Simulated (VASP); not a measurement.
# ThCl4 (I4_1/amd) in VASP: single point with r2SCAN

Aim: the single point of ThCl4 with r2SCAN.

All numbers are computed with VASP 6.6.1; they aren't measurements. Logs are shortened: lines on timing, memory, paths and dates and some standing lists are left out, and cuts for length are marked.

### Step 1. The crystal as given

It takes space group I4_1/amd (No. 141, tetragonal). Conventional cell: a = 8.391 Å, b = 8.391 Å, c = 7.395 Å, α = 90.00°, β = 90.00°, γ = 90.00°. Th (site symmetry -4m2) has 8 Cl at 2.68 to 2.91 Å as nearest neighbours. Cl (site symmetry m) is surrounded by 2 Th at 2.68 to 2.91 Å.

### Step 2. Single point, r2SCAN

POSCAR reads:

```
ThCl4
1.0
   -4.1953514400      4.1953514400      3.6973047700
    4.1953514400     -4.1953514400      3.6973047700
    4.1953514400      4.1953514400     -3.6973047700
Th Cl
2 8
Direct
    0.1250000000      0.8750000000      0.2500000000
    0.8750000000      0.1250000000      0.7500000000
    0.3560000000      0.7950000000      0.5610000000
    0.7950000000      0.7340000000      0.4390000000
    0.7340000000      0.7950000000      0.9390000000
    0.7950000000      0.3560000000      0.0610000000
    0.6440000000      0.2050000000      0.4390000000
    0.2050000000      0.6440000000      0.9390000000
    0.2660000000      0.2050000000      0.0610000000
    0.2050000000      0.2660000000      0.5610000000
```

INCAR.step1 reads:

```
PREC = Accurate
ENCUT = 520
ISMEAR = -5
SIGMA = 0.0496
LREAL = F
LASPH = T
NELM = 100
LMAXMIX = 6
GGA = PE
ALGO = Normal
EDIFF = 1E-4
LWAVE = T
LCHARG = F
```

INCAR.step2 reads:

```
PREC = Accurate
ENCUT = 520
EDIFF = 1E-7
ISMEAR = -1
SIGMA = 0.0496
LREAL = F
LASPH = T
NELM = 100
ALGO = Normal
ISIF = 2
LWAVE = F
LCHARG = F
LMAXMIX = 6
METAGGA = R2SCAN
LMIXTAU = T
LORBIT = 11
ISTART = 1
```

KPOINTS reads:

```
Automatic mesh
0
Gamma
  5 5 5
```

Potentials or basis: VASP PAW PBE potentials, release 64 (Th, Cl).

Launch:

```
$ cat potpaw_PBE.64/Th/POTCAR potpaw_PBE.64/Cl/POTCAR > POTCAR
$ cp INCAR.step1 INCAR
$ mpirun -np 1 vasp_std > vasp.out
$ cp INCAR.step2 INCAR
$ mpirun -np 1 vasp_std > vasp.out
```

OUTCAR:

```text
PREC = Accurate
   ENCUT = 520
   EDIFF = 1E-7
   ISMEAR = -1
   LREAL = F
   LASPH = T
   NELM = 100
   ISIF = 2
   METAGGA = R2SCAN
   LORBIT = 11
   ISTART = 1

 ion  position               nearest neighbor table
   1  0.125  0.875  0.250-   3 2.68   5 2.68   8 2.68  10 2.68   4 2.91   9 2.91   7 2.91   6 2.91

   2  0.875  0.125  0.750-   4 2.68   6 2.68   7 2.68   9 2.68   5 2.91   8 2.91  10 2.91   3 2.91

   3  0.356  0.795  0.561-   1 2.68   2 2.91
   4  0.795  0.734  0.439-   2 2.68   1 2.91
   5  0.734  0.795  0.939-   1 2.68   2 2.91
   6  0.795  0.356  0.061-   2 2.68   1 2.91
   7  0.644  0.205  0.439-   2 2.68   1 2.91
   8  0.205  0.644  0.939-   1 2.68   2 2.91
   9  0.266  0.205  0.061-   2 2.68   1 2.91
  10  0.205  0.266  0.561-   1 2.68   2 2.91

  LATTYP: Found a body centered tetragonal cell.
 ALAT       =     8.3907028800
 C/A-ratio  =     0.8812860669

  Lattice vectors:

 A1 = (  -4.1953514400,   4.1953514400,   3.6973047700)
 A2 = (   4.1953514400,  -4.1953514400,   3.6973047700)
 A3 = (   4.1953514400,   4.1953514400,  -3.6973047700)

Analysis of symmetry for initial positions (statically):
=====================================================================
 Subroutine PRICEL returns:
 Original cell was already a primitive cell.

 Routine SETGRP: Setting up the symmetry group for a
 body centered tetragonal supercell.

 Subroutine GETGRP returns: Found 16 space group operations
 (whereof  4 operations were pure point group operations)
 out of a pool of 16 trial point group operations.

The static configuration has the point symmetry C_2h.
 The point group associated with its full space group is D_4h.

Analysis of symmetry for dynamics (positions and initial velocities):
=====================================================================
 Subroutine PRICEL returns:
 Original cell was already a primitive cell.

 Routine SETGRP: Setting up the symmetry group for a
 body centered tetragonal supercell.

 Subroutine GETGRP returns: Found 16 space group operations
 (whereof  4 operations were pure point group operations)
 out of a pool of 16 trial point group operations.

The dynamic configuration has the point symmetry C_2h.
 The point group associated with its full space group is D_4h.

 Subroutine INISYM returns: Found 16 space group operations
 (whereof  4 operations are pure point group operations),
 and found     1 'primitive' translations

----------------------------------------------------------------------------------------

                                     Primitive cell

  volume of cell :     260.3047

  direct lattice vectors                    reciprocal lattice vectors
    -4.195351440  4.195351440  3.697304770     0.000000000  0.119179527  0.135233645
     4.195351440 -4.195351440  3.697304770     0.119179527  0.000000000  0.135233645
     4.195351440  4.195351440 -3.697304770     0.119179527  0.119179527  0.000000000

  length of vectors
     6.990851877  6.990851877  6.990851877     0.180255092  0.180255092  0.168545303

  position of ions in fractional coordinates (direct lattice)
     0.125000000  0.875000000  0.250000000
     0.875000000  0.125000000  0.750000000
     0.356000000  0.795000000  0.561000000
     0.795000000  0.734000000  0.439000000
     0.734000000  0.795000000  0.939000000
     0.795000000  0.356000000  0.061000000
     0.644000000  0.205000000  0.439000000
     0.205000000  0.644000000  0.939000000
     0.266000000  0.205000000  0.061000000
     0.205000000  0.266000000  0.561000000

  ion indices of the primitive-cell ions
   primitive index   ion index
                 1           1
                 2           2
                 3           3
                 4           4
                 5           5
                 6           6
                 7           7
                 8           8
                 9           9
                10          10

----------------------------------------------------------------------------------------

 KPOINTS: Automatic mesh

Automatic generation of k-mesh.
 Grid dimensions read from file:
 generate k-points for:    5    5    5

 Generating k-lattice:

  Cartesian coordinates                     Fractional coordinates (reciprocal lattice)
     0.000000000  0.023835905  0.027046729     0.200000000  0.000000000 -0.000000000
     0.023835905  0.000000000  0.027046729     0.000000000  0.200000000 -0.000000000
     0.023835905  0.023835905  0.000000000     0.000000000  0.000000000  0.200000000

  Length of vectors
     0.036051018  0.036051018  0.033709061

  Shift w.r.t. Gamma in fractional coordinates (k-lattice)
     0.000000000  0.000000000  0.000000000

 Subroutine IBZKPT returns following result:
 ===========================================

 Found     18 irreducible k-points:

 Following reciprocal coordinates:
            Coordinates               Weight
  0.000000  0.000000  0.000000      1.000000
  0.200000  0.000000 -0.000000      8.000000
  0.400000  0.000000  0.000000      8.000000
  0.200000  0.200000 -0.000000      8.000000
  0.400000  0.200000  0.000000     16.000000
 -0.400000  0.200000  0.000000     16.000000
[... 10 lines left out ...]
 -0.400000  0.400000  0.400000      4.000000
 -0.400000 -0.400000  0.400000      2.000000
   k-points           NKPTS =     18   k-points in BZ     NKDIM =     18   number of bands    NBANDS=     48
   number of dos      NEDOS =    301   number of ions     NIONS =     10
   total plane-waves  NPLWV = 157464
   dimension x,y,z NGX =    54 NGY =   54 NGZ =   54
   dimension x,y,z NGXF=   108 NGYF=  108 NGZF=  108
   ions per type =               2   8
   NGX,Y,Z   is equivalent  to a cutoff of  12.84, 12.84, 12.84 a.u.
   NGXF,Y,Z  is equivalent  to a cutoff of  25.68, 25.68, 25.68 a.u.
 SYSTEM =  unknown system
   PREC   = accura    normal or accurate (medium, high low for compatibility)
   ISTART =      1    job   : 0-new  1-cont  2-samecut
   ICHARG =      0    charge: 1-file 2-atom 10-const
   ISPIN  =      1    spin polarized calculation?
   LNONCOLLINEAR =      F non collinear calculations
   LSORBIT =      F    spin-orbit coupling
   LASPH  =      T    aspherical Exc in radial PAW
   ENCUT  =  520.0 eV  38.22 Ry    6.18 a.u.  13.00 13.00 13.00*2*pi/ulx,y,z
   NELM   =    100;   NELMIN=  2; NELMDL=  0     # of ELM steps
   EDIFF  = 0.1E-06   stopping-criterion for ELM
   LREAL  =      F    real-space projection
   EDIFFG = 0.1E-05   stopping-criterion for IOM
   NSW    =      0    number of steps for IOM
   IBRION =     -1    ionic relax: 0-MD 1-quasi-New 2-CG
   NFREE  =      0    steps in history (QN), initial steepest desc. (CG)
   ISIF   =      2    stress and relaxation
   ISYM   =      2    0-nonsym 1-usesym 2-fastsym
   POTIM  = 0.5000    time-step for ionic-motion
   TEBEG  =    0.0;   TEEND  =   0.0 temperature during run
   PSTRESS=    0.0 pullay stress
   NELECT =      80.0000    total number of electrons
   NUPDOWN=      -1.0000    fix difference up-down
   EMIN   =  10.00;   EMAX   =-10.00  energy-range for DOS
   EFERMI =   0.00;   METHOD = LEGACY
   ISMEAR =    -1;   SIGMA  =   0.05  broadening in eV -4-tet -1-fermi 0-gaus
   EFERMI_NEDOS =   21; number of points for ismear=-14 and -15
   IALGO  =     38    algorithm
   IMIX   =      4    mixing-type and parameters
     AMIX     =   0.40;   BMIX     =  1.00
     AMIX_MAG =   1.60;   BMIX_MAG =  1.00
  volume/ion in A,a.u.               =      26.03       175.66
  Fermi-wavevector in a.u.,A,eV,Ry     =   1.104784  2.087740 16.606570  1.220548
  Thomas-Fermi vector in A             =   2.241262
   LORBIT       =     11    0 simple, 1 ext, 2 COOP (PROOUT), +10 PAW based schemes
   METAGGA = R2SCAN    functional components
   LHFCALC =     F    Hartree Fock is set to
   AEXX    =    0.0000 exact exchange contribution
   IVDW    =     0    specifies the selected vdW correction
   LEPSILON=     F    determine dielectric tensor
   LRPA    =     F    only Hartree local field effects (RPA)
 non-spin polarized calculation
  energy-cutoff  :      520.00
  volume of cell :      260.30
 maximum number of plane-waves:      7039
 NGX is ok and might be reduce to    54
   NGX = 25   NGY = 25   NGZ = 25

 number of electron      80.0000006 magnetization

 Free energy of the ion-electron system (eV)
  ---------------------------------------------------
  ext. energy  EPLUGINS =         0.00000000
  ---------------------------------------------------
  free energy    TOTEN  =      -220.09625389 eV

  energy without entropy =     -220.09625389  energy(sigma->0) =     -220.09625389

 E-fermi :   2.4100     XC(G=0):  -9.4586

 val. band max:        1.3241808908   @ k =   0.0000   0.0000   0.0000
 cond. band min:       5.7161699840   @ k =   0.0000   0.0000   0.0000
 fundamental gap:      4.3919890932
 Fermi energy:         2.4099996256

 k-point     1 :       0.0000    0.0000    0.0000
  band No.  band energies     occupation
      1     -37.5610      2.00000
      2     -37.5506      2.00000
      3     -15.9629      2.00000
      4     -15.9629      2.00000
      5     -15.5499      2.00000
      6     -15.3660      2.00000
[... 40 lines left out ...]
     47       6.0678      0.00000
     48       6.1285      0.00000
[... 865 lines left out ...]
     47       6.0389      0.00000
     48       6.0847      0.00000

------------------------ aborting loop because EDIFF is reached ----------------------------------------

  FORCE on cell =-STRESS in cart. coord.  units (eV):
  Direction    XX          YY          ZZ          XY          YZ          ZX
  --------------------------------------------------------------------------------------
  -------------------------------------------------------------------------------------
  Total        6.0331387      6.0331387      3.6990830      0.0000000     -0.0000000      0.0000000
  in kB       37.1340193     37.1340193     22.7678866      0.0000000     -0.0000000      0.0000000
  external PRESSURE =      32.3453084 kB  Pullay stress =       0.0000000 kB

 VOLUME and BASIS-vectors are now :
 -----------------------------------------------------------------------------
  energy-cutoff  :      520.00
  volume of cell :      260.30
      direct lattice vectors                 reciprocal lattice vectors
    -4.195351440  4.195351440  3.697304770     0.000000000  0.119179527  0.135233645
     4.195351440 -4.195351440  3.697304770     0.119179527  0.000000000  0.135233645
     4.195351440  4.195351440 -3.697304770     0.119179527  0.119179527  0.000000000

 POSITION                                       TOTAL-FORCE (eV/Angst)
 -----------------------------------------------------------------------------------
      4.19535     -2.09768      2.77298         0.000000     -0.000000      0.000000
      0.00000      6.29303      0.92433         0.000000     -0.000000      0.000000
      4.19535      0.51183      2.18141         0.000000      0.249156     -0.094377
      1.58584      2.09768      4.03006        -0.249156     -0.000000     -0.094377
      4.19535      3.68352      2.18141        -0.000000     -0.249156     -0.094377
     -1.58584      2.09768      4.03006         0.249156      0.000000     -0.094377
      0.00000      3.68352      1.51589        -0.000000     -0.249156      0.094377
      5.78119      2.09768     -0.33276        -0.249156     -0.000000      0.094377
      0.00000      0.51183      1.51589         0.000000      0.249156      0.094377
      2.60951      2.09768     -0.33276         0.249156     -0.000000      0.094377
 -----------------------------------------------------------------------------------
    total drift:                                0.000000     -0.000000      0.000000

  FREE ENERGIE OF THE ION-ELECTRON SYSTEM (eV)
  ---------------------------------------------------
  free  energy   TOTEN  =      -220.0962538916 eV

  energy  without entropy=     -220.0962538916  energy(sigma->0) =     -220.09625389

 total charge

# of ion       s       p       d       f       tot
--------------------------------------------------
    1        2.108   5.836   0.763   0.453   9.159
    2        2.108   5.836   0.763   0.453   9.159
    3        1.612   3.594   0.000   0.000   5.206
    4        1.612   3.594   0.000   0.000   5.206
    5        1.612   3.594   0.000   0.000   5.206
    6        1.612   3.594   0.000   0.000   5.206
    7        1.612   3.594   0.000   0.000   5.206
    8        1.612   3.594   0.000   0.000   5.206
    9        1.612   3.594   0.000   0.000   5.206
   10        1.612   3.594   0.000   0.000   5.206
--------------------------------------------------
tot         17.112  40.422   1.526   0.905  59.965
```

Wall time 14 min (1 thread of Intel Xeon 6975P-C (Granite Rapids), shared host); peak memory 0.53 GiB.

Results:

| Quantity | Value |
| --- | --- |
| Free energy | -220.0963 eV |
| Pressure | 3.2 GPa |
| Largest force | 0.266 eV/Å |
| Band gap on the k mesh | 4.39 eV, direct |
| Valence electrons inside the program's atomic spheres | Th 9.16; Cl 5.21 |

Forces in eV/Å, atoms in the order of the input:
```
Th   0.000  0.000  0.000
Th   0.000  0.000  0.000
Cl   0.000  0.249 -0.094
Cl  -0.249  0.000 -0.094
Cl   0.000 -0.249 -0.094
Cl   0.249  0.000 -0.094
Cl   0.000 -0.249  0.094
Cl  -0.249  0.000  0.094
Cl   0.000  0.249  0.094
Cl   0.249  0.000  0.094
```

Levels at points of the mesh, in eV from the valence-band top:
```tsv
k point	band 36	band 37	band 38	band 39	band 40	band 41	band 42	band 43	band 44	band 45
(0.00, 0.00, 0.00)	-0.87	-0.41	-0.41	-0.37	0.00	4.39	4.44	4.44	4.69	4.69
```

Caveat: the PAW data sets were made with another functional, which shifts forces and pressure a little; spin-orbit coupling is left out, which moves the levels of the heavy elements; an odd mesh through Γ misses points on the zone boundary, where band edges often lie.
